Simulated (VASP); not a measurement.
# Pr (I4/mmm) in VASP: further runs

The runs below take Pr through single point, relaxation of cell and atoms, with PBEsol.

Everything below comes from runs of VASP 6.6.1. Logs are shortened: lines on timing, memory, paths and dates and some standing lists are left out, and cuts for length are marked.

## 1. The cell of the first run

Symmetry: I4/mmm, No. 139, tetragonal system. The conventional cell has a = 4.389 Å, b = 4.389 Å, c = 3.772 Å, α = 90.00°, β = 90.00°, γ = 90.00°. Within 4.8 Å of Pr (site symmetry 4/mmm) lie 14 Pr at 3.63 to 4.39 Å.

## 2. Single point, PBEsol

INCAR reads:

```
PREC = Accurate ; ENCUT = 520
EDIFF = 1E-6 ; ISMEAR = 0
SIGMA = 0.1 ; LREAL = F
LASPH = T ; NELM = 60
ALGO = Normal ; ISIF = 2
LWAVE = F ; LCHARG = F
GGA = PS ; NBANDS = 12
```

KPOINTS reads:

```
regular mesh
0
Gamma
  6 6 6
```

POSCAR reads:

```
Pr
1.0
   -2.1944725400      2.1944725400      1.8859478500
    2.1944725400     -2.1944725400      1.8859478500
    2.1944725400      2.1944725400     -1.8859478500
Pr
1
Direct
    0.0000000000      0.0000000000      0.0000000000
```

Potentials or basis: VASP PAW PBE potentials, release 64 (Pr).

The run is started by

```sh
$ cat potpaw_PBE.64/Pr/POTCAR > POTCAR
$ mpirun -np 1 vasp_std > vasp.out
```

OUTCAR:

```text
PREC = Accurate
   ENCUT = 520
   EDIFF = 1E-6
   ISMEAR = 0
   LREAL = F
   LASPH = T
   NELM = 60
   ISIF = 2
   GGA = PS

 ion  position               nearest neighbor table
   1  0.000  0.000  0.000-

  LATTYP: Found a body centered tetragonal cell.
 ALAT       =     4.3889450800
 C/A-ratio  =     0.8594082704

  Lattice vectors:

 A1 = (  -2.1944725400,   2.1944725400,   1.8859478500)
 A2 = (   2.1944725400,  -2.1944725400,   1.8859478500)
 A3 = (   2.1944725400,   2.1944725400,  -1.8859478500)

Analysis of symmetry for initial positions (statically):
=====================================================================
 Subroutine PRICEL returns:
 Original cell was already a primitive cell.

 Routine SETGRP: Setting up the symmetry group for a
 body centered tetragonal supercell.

 Subroutine GETGRP returns: Found 16 space group operations
 (whereof 16 operations were pure point group operations)
 out of a pool of 16 trial point group operations.

The static configuration has the point symmetry D_4h.

Analysis of symmetry for dynamics (positions and initial velocities):
=====================================================================
 Subroutine PRICEL returns:
 Original cell was already a primitive cell.

 Routine SETGRP: Setting up the symmetry group for a
 body centered tetragonal supercell.

 Subroutine GETGRP returns: Found 16 space group operations
 (whereof 16 operations were pure point group operations)
 out of a pool of 16 trial point group operations.

The dynamic configuration has the point symmetry D_4h.

 Subroutine INISYM returns: Found 16 space group operations
 (whereof 16 operations are pure point group operations),
 and found     1 'primitive' translations

----------------------------------------------------------------------------------------

                                     Primitive cell

  volume of cell :      36.3287

  direct lattice vectors                    reciprocal lattice vectors
    -2.194472540  2.194472540  1.885947850     0.000000000  0.227845184  0.265118678
     2.194472540 -2.194472540  1.885947850     0.227845184  0.000000000  0.265118678
     2.194472540  2.194472540 -1.885947850     0.227845184  0.227845184  0.000000000

  length of vectors
     3.631558722  3.631558722  3.631558722     0.349573084  0.349573084  0.322221750

  position of ions in fractional coordinates (direct lattice)
     0.000000000  0.000000000  0.000000000

  ion indices of the primitive-cell ions
   primitive index   ion index
                 1           1

----------------------------------------------------------------------------------------

 KPOINTS: regular mesh

Automatic generation of k-mesh.
 Grid dimensions read from file:
 generate k-points for:    6    6    6

 Generating k-lattice:

  Cartesian coordinates                     Fractional coordinates (reciprocal lattice)
     0.000000000  0.037974197  0.044186446     0.166666667  0.000000000  0.000000000
     0.037974197  0.000000000  0.044186446     0.000000000  0.166666667  0.000000000
     0.037974197  0.037974197  0.000000000     0.000000000  0.000000000  0.166666667

  Length of vectors
     0.058262181  0.058262181  0.053703625

  Shift w.r.t. Gamma in fractional coordinates (k-lattice)
     0.000000000  0.000000000  0.000000000

 Subroutine IBZKPT returns following result:
 ===========================================

 Found     30 irreducible k-points:

 Following reciprocal coordinates:
            Coordinates               Weight
  0.000000  0.000000  0.000000      1.000000
  0.166667  0.000000 -0.000000      8.000000
  0.333333 -0.000000  0.000000      8.000000
  0.500000  0.000000 -0.000000      4.000000
  0.166667  0.166667  0.000000      8.000000
  0.333333  0.166667  0.000000     16.000000
[... 16 lines left out ...]
 -0.333333 -0.333333  0.166667      8.000000
 -0.166667 -0.333333  0.166667      8.000000
 [... further k-points ...]
   k-points           NKPTS =     30   k-points in BZ     NKDIM =     30   number of bands    NBANDS=     12
   number of dos      NEDOS =    301   number of ions     NIONS =      1
   total plane-waves  NPLWV =  21952
   dimension x,y,z NGX =    28 NGY =   28 NGZ =   28
   dimension x,y,z NGXF=    56 NGYF=   56 NGZF=   56
   ions per type =               1
   NGX,Y,Z   is equivalent  to a cutoff of  12.82, 12.82, 12.82 a.u.
   NGXF,Y,Z  is equivalent  to a cutoff of  25.64, 25.64, 25.64 a.u.
 SYSTEM =  unknown system
   PREC   = accura    normal or accurate (medium, high low for compatibility)
   ISTART =      0    job   : 0-new  1-cont  2-samecut
   ICHARG =      2    charge: 1-file 2-atom 10-const
   ISPIN  =      1    spin polarized calculation?
   LNONCOLLINEAR =      F non collinear calculations
   LSORBIT =      F    spin-orbit coupling
   LASPH  =      T    aspherical Exc in radial PAW
   ENCUT  =  520.0 eV  38.22 Ry    6.18 a.u.   6.75  6.75  6.75*2*pi/ulx,y,z
   NELM   =     60;   NELMIN=  2; NELMDL= -5     # of ELM steps
   EDIFF  = 0.1E-05   stopping-criterion for ELM
   LREAL  =      F    real-space projection
   EDIFFG = 0.1E-04   stopping-criterion for IOM
   NSW    =      0    number of steps for IOM
   IBRION =     -1    ionic relax: 0-MD 1-quasi-New 2-CG
   NFREE  =      0    steps in history (QN), initial steepest desc. (CG)
   ISIF   =      2    stress and relaxation
   ISYM   =      2    0-nonsym 1-usesym 2-fastsym
   POTIM  = 0.5000    time-step for ionic-motion
   TEBEG  =    0.0;   TEEND  =   0.0 temperature during run
   PSTRESS=    0.0 pullay stress
   NELECT =      13.0000    total number of electrons
   NUPDOWN=      -1.0000    fix difference up-down
   EMIN   =  10.00;   EMAX   =-10.00  energy-range for DOS
   EFERMI =   0.00;   METHOD = LEGACY
   ISMEAR =     0;   SIGMA  =   0.10  broadening in eV -4-tet -1-fermi 0-gaus
   EFERMI_NEDOS =   21; number of points for ismear=-14 and -15
   IALGO  =     38    algorithm
   IMIX   =      4    mixing-type and parameters
     AMIX     =   0.40;   BMIX     =  1.00
     AMIX_MAG =   1.60;   BMIX_MAG =  1.00
  volume/ion in A,a.u.               =      36.33       245.16
  Fermi-wavevector in a.u.,A,eV,Ry     =   1.162267  2.196366 18.379633  1.350865
  Thomas-Fermi vector in A             =   2.298830
   LORBIT       =      0    0 simple, 1 ext, 2 COOP (PROOUT), +10 PAW based schemes
   GGA     = PS    functional components
   LHFCALC =     F    Hartree Fock is set to
   AEXX    =    0.0000 exact exchange contribution
   IVDW    =     0    specifies the selected vdW correction
   LEPSILON=     F    determine dielectric tensor
   LRPA    =     F    only Hartree local field effects (RPA)
 non-spin polarized calculation
 Gauss-broadening in eV      SIGMA  =   0.10
  energy-cutoff  :      520.00
  volume of cell :       36.33
 maximum number of plane-waves:       987
   NGX = 13   NGY = 13   NGZ = 13

 number of electron      13.0000001 magnetization

 Free energy of the ion-electron system (eV)
  ---------------------------------------------------
  ext. energy  EPLUGINS =         0.00000000
  ---------------------------------------------------
  free energy    TOTEN  =        -5.14397365 eV

  energy without entropy =       -5.07197228  energy(sigma->0) =       -5.10797296

 E-fermi :   5.3616     XC(G=0):  -9.8910

 val. band max:        5.3603542686   @ k =  -0.3333   0.3333   0.0000
 cond. band min:       5.3723784708   @ k =  -0.1667   0.3333   0.1667
 fundamental gap:      0.0120242021
 Fermi energy:         5.3616325486

 k-point     1 :       0.0000    0.0000    0.0000
  band No.  band energies     occupation
      1     -30.5070      2.00000
      2     -11.9622      2.00000
      3     -11.9622      2.00000
      4     -11.8710      2.00000
      5       1.9754      2.00000
      6       5.2914      1.67940
      7       5.2914      1.67939
      8       5.4174      0.43028
      9       5.6605      0.00002
     10       5.6605      0.00002
     11       5.8344      0.00000
     12       5.8573      0.00000

 k-point     2 :       0.1667    0.0000   -0.0000
  band No.  band energies     occupation
      1     -30.4682      2.00000
      2     -12.2160      2.00000
      3     -12.0529      2.00000
      4     -11.9497      2.00000
      5       2.7952      2.00000
      6       5.2524      1.87770
      7       5.2779      1.76348
      8       5.4075      0.51654
      9       5.5902      0.00123
     10       5.6352      0.00011
     11       5.7329      0.00000
     12       5.7417      0.00000

 k-point     3 :       0.3333   -0.0000    0.0000
  band No.  band energies     occupation
      1     -30.3893      2.00000
      2     -12.7682      2.00000
      3     -12.2276      2.00000
      4     -12.0088      2.00000
      5       3.8484      2.00000
      6       5.2244      1.94775
      7       5.3757      0.84180
      8       5.4372      0.28546
      9       5.5090      0.03710
     10       5.5973      0.00086
     11       5.6745      0.00001
     12       5.7342      0.00000
[... 286 lines left out ...]
 k-point    23 :      -0.3333   -0.3333    0.1667
  band No.  band energies     occupation
      1     -30.3178      2.00000
      2     -12.8034      2.00000
      3     -12.5921      2.00000
      4     -12.2610      2.00000
      5       4.7941      2.00000
      6       5.0274      2.00000
      7       5.4298      0.33528
      8       5.4484      0.21961
      9       5.4904      0.06863
     10       5.6077      0.00050
     11       5.7139      0.00000
     12       5.9426      0.00000

 k-point    24 :      -0.1667   -0.3333    0.1667
  band No.  band energies     occupation
      1     -30.3535      2.00000
      2     -12.7926      2.00000
      3     -12.3234      2.00000
      4     -12.2183      2.00000
      5       4.5612      2.00000
      6       5.1504      1.99718
      7       5.3216      1.42904
      8       5.4554      0.18472
      9       5.5090      0.03717
     10       5.5630      0.00441
     11       5.6874      0.00000
     12       5.7292      0.00000

 [... further k-points ...]

------------------------ aborting loop because EDIFF is reached ----------------------------------------

  FORCE on cell =-STRESS in cart. coord.  units (eV):
  Direction    XX          YY          ZZ          XY          YZ          ZX
  --------------------------------------------------------------------------------------
  -------------------------------------------------------------------------------------
  Total       -2.0167523     -2.0167523     -2.3950708      0.0000000      0.0000000      0.0000000
  in kB      -88.9432880    -88.9432880   -105.6279784      0.0000000      0.0000000      0.0000000
  external PRESSURE =     -94.5048514 kB  Pullay stress =       0.0000000 kB

 VOLUME and BASIS-vectors are now :
 -----------------------------------------------------------------------------
  energy-cutoff  :      520.00
  volume of cell :       36.33
      direct lattice vectors                 reciprocal lattice vectors
    -2.194472540  2.194472540  1.885947850     0.000000000  0.227845184  0.265118678
     2.194472540 -2.194472540  1.885947850     0.227845184  0.000000000  0.265118678
     2.194472540  2.194472540 -1.885947850     0.227845184  0.227845184  0.000000000

 POSITION                                       TOTAL-FORCE (eV/Angst)
 -----------------------------------------------------------------------------------
      0.00000      0.00000      0.00000         0.000000      0.000000     -0.000000
 -----------------------------------------------------------------------------------
    total drift:                                0.000000     -0.000000      0.000000

  FREE ENERGIE OF THE ION-ELECTRON SYSTEM (eV)
  ---------------------------------------------------
  free  energy   TOTEN  =        -5.1439736456 eV

  energy  without entropy=       -5.0719722803  energy(sigma->0) =       -5.10797296
```

Run time: 30 s. Hardware: 1 thread of AMD EPYC 9R45 (Zen 5), shared host; peak memory 0.13 GiB.

What came out:

```
Free energy            : -5.1440 eV
Pressure               : -9.5 GPa
Band gap on the k mesh : zero (an odd number of electrons rules out a gap without spin polarisation)
```

Levels at points of the mesh, in eV from the Fermi level:
| k point | band 3 | band 4 | band 5 | band 6 | band 7 | band 8 | band 9 | band 10 |
| --- | --- | --- | --- | --- | --- | --- | --- | --- |
| (0.00, 0.00, 0.00) | -17.32 | -17.23 | -3.39 | -0.07 | -0.07 | 0.06 | 0.30 | 0.30 |
| (0.50, 0.00, 0.00) | -17.67 | -17.40 | -1.58 | -0.20 | -0.01 | 0.13 | 0.15 | 0.27 |
| (0.50, 0.50, 0.00) | -17.48 | -17.27 | -1.54 | -0.08 | 0.02 | 0.17 | 0.27 | 0.30 |
| (0.50, 0.50, 0.50) | -18.13 | -17.76 | -1.59 | -1.29 | 0.07 | 0.12 | 0.12 | 0.20 |

Caveat: the k points lie up to 0.37 Å⁻¹ apart, too coarse for converged energies and pressures of a metal; the PAW data sets were made with another functional, which shifts forces and pressure a little; spin-orbit coupling is left out, which moves the levels of the heavy elements; semilocal functionals describe open f shells poorly, which spoils levels, moments and volumes. Spin polarisation is off, so any magnetic state and its effect on volume and gap are missing.

## 3. Single point, PBEsol

This run uses another cell than the first one, of 33.48 Å³/atom.

INCAR reads:

```
PREC = Accurate
ENCUT = 520
EDIFF = 1E-7
ISMEAR = 0
SIGMA = 0.1
LREAL = F
LASPH = T
NELM = 60
ALGO = Normal
ISIF = 2
LWAVE = F
LCHARG = T
GGA = PS
LELF = T
LVHAR = T
NBANDS = 12
```

KPOINTS reads:

```
regular mesh
0
Gamma
  12 12 12
```

POSCAR reads:

```
Pr
1.0
   -2.1469552689      2.1469552689      1.8159743775
    2.1469552689     -2.1469552689      1.8159743775
    2.1469552689      2.1469552689     -1.8159743775
Pr
1
Direct
    0.0000000000      0.0000000000      0.0000000000
```

Potentials or basis: VASP PAW PBE potentials, release 64 (Pr).

The run is started by

```sh
$ cat potpaw_PBE.64/Pr/POTCAR > POTCAR
$ mpirun -np 1 vasp_std > vasp.out
```

It took 1.8 min on 1 thread of AMD EPYC 9R45 (Zen 5), shared host; peak memory 0.19 GiB.

The run converged. Its results:

```yaml
Free_energy: -5.3094 eV
Pressure: -9.5 GPa
Band_gap_on_the_k_mesh: zero (an odd number of electrons rules out a gap without spin polarisation)
```

Stress tensor (GPa, compression positive):
```
 -9.21   0.00   0.00
  0.00  -9.21   0.00
  0.00   0.00 -10.19
```

Levels at points of the mesh, in eV from the Fermi level:
| k point | band 4 | band 5 | band 6 | band 7 | band 8 | band 9 |
| --- | --- | --- | --- | --- | --- | --- |
| (0.00, 0.00, 0.00) | -16.98 | -3.33 | -0.09 | -0.09 | 0.07 | 0.34 |
| (0.50, 0.00, 0.00) | -17.22 | -1.69 | -0.33 | -0.02 | 0.14 | 0.18 |
| (0.50, 0.50, 0.00) | -17.04 | -1.57 | -0.10 | 0.02 | 0.20 | 0.32 |
| (0.50, 0.50, 0.50) | -17.61 | -1.82 | -1.44 | 0.08 | 0.15 | 0.15 |

Caveat: the cell stands under tension; the PAW data sets were made with another functional, which shifts forces and pressure a little; spin-orbit coupling is left out, which moves the levels of the heavy elements; semilocal functionals describe open f shells poorly, which spoils levels, moments and volumes. Spin polarisation is off, so any magnetic state and its effect on volume and gap are missing.

[end of part 1 of 2]
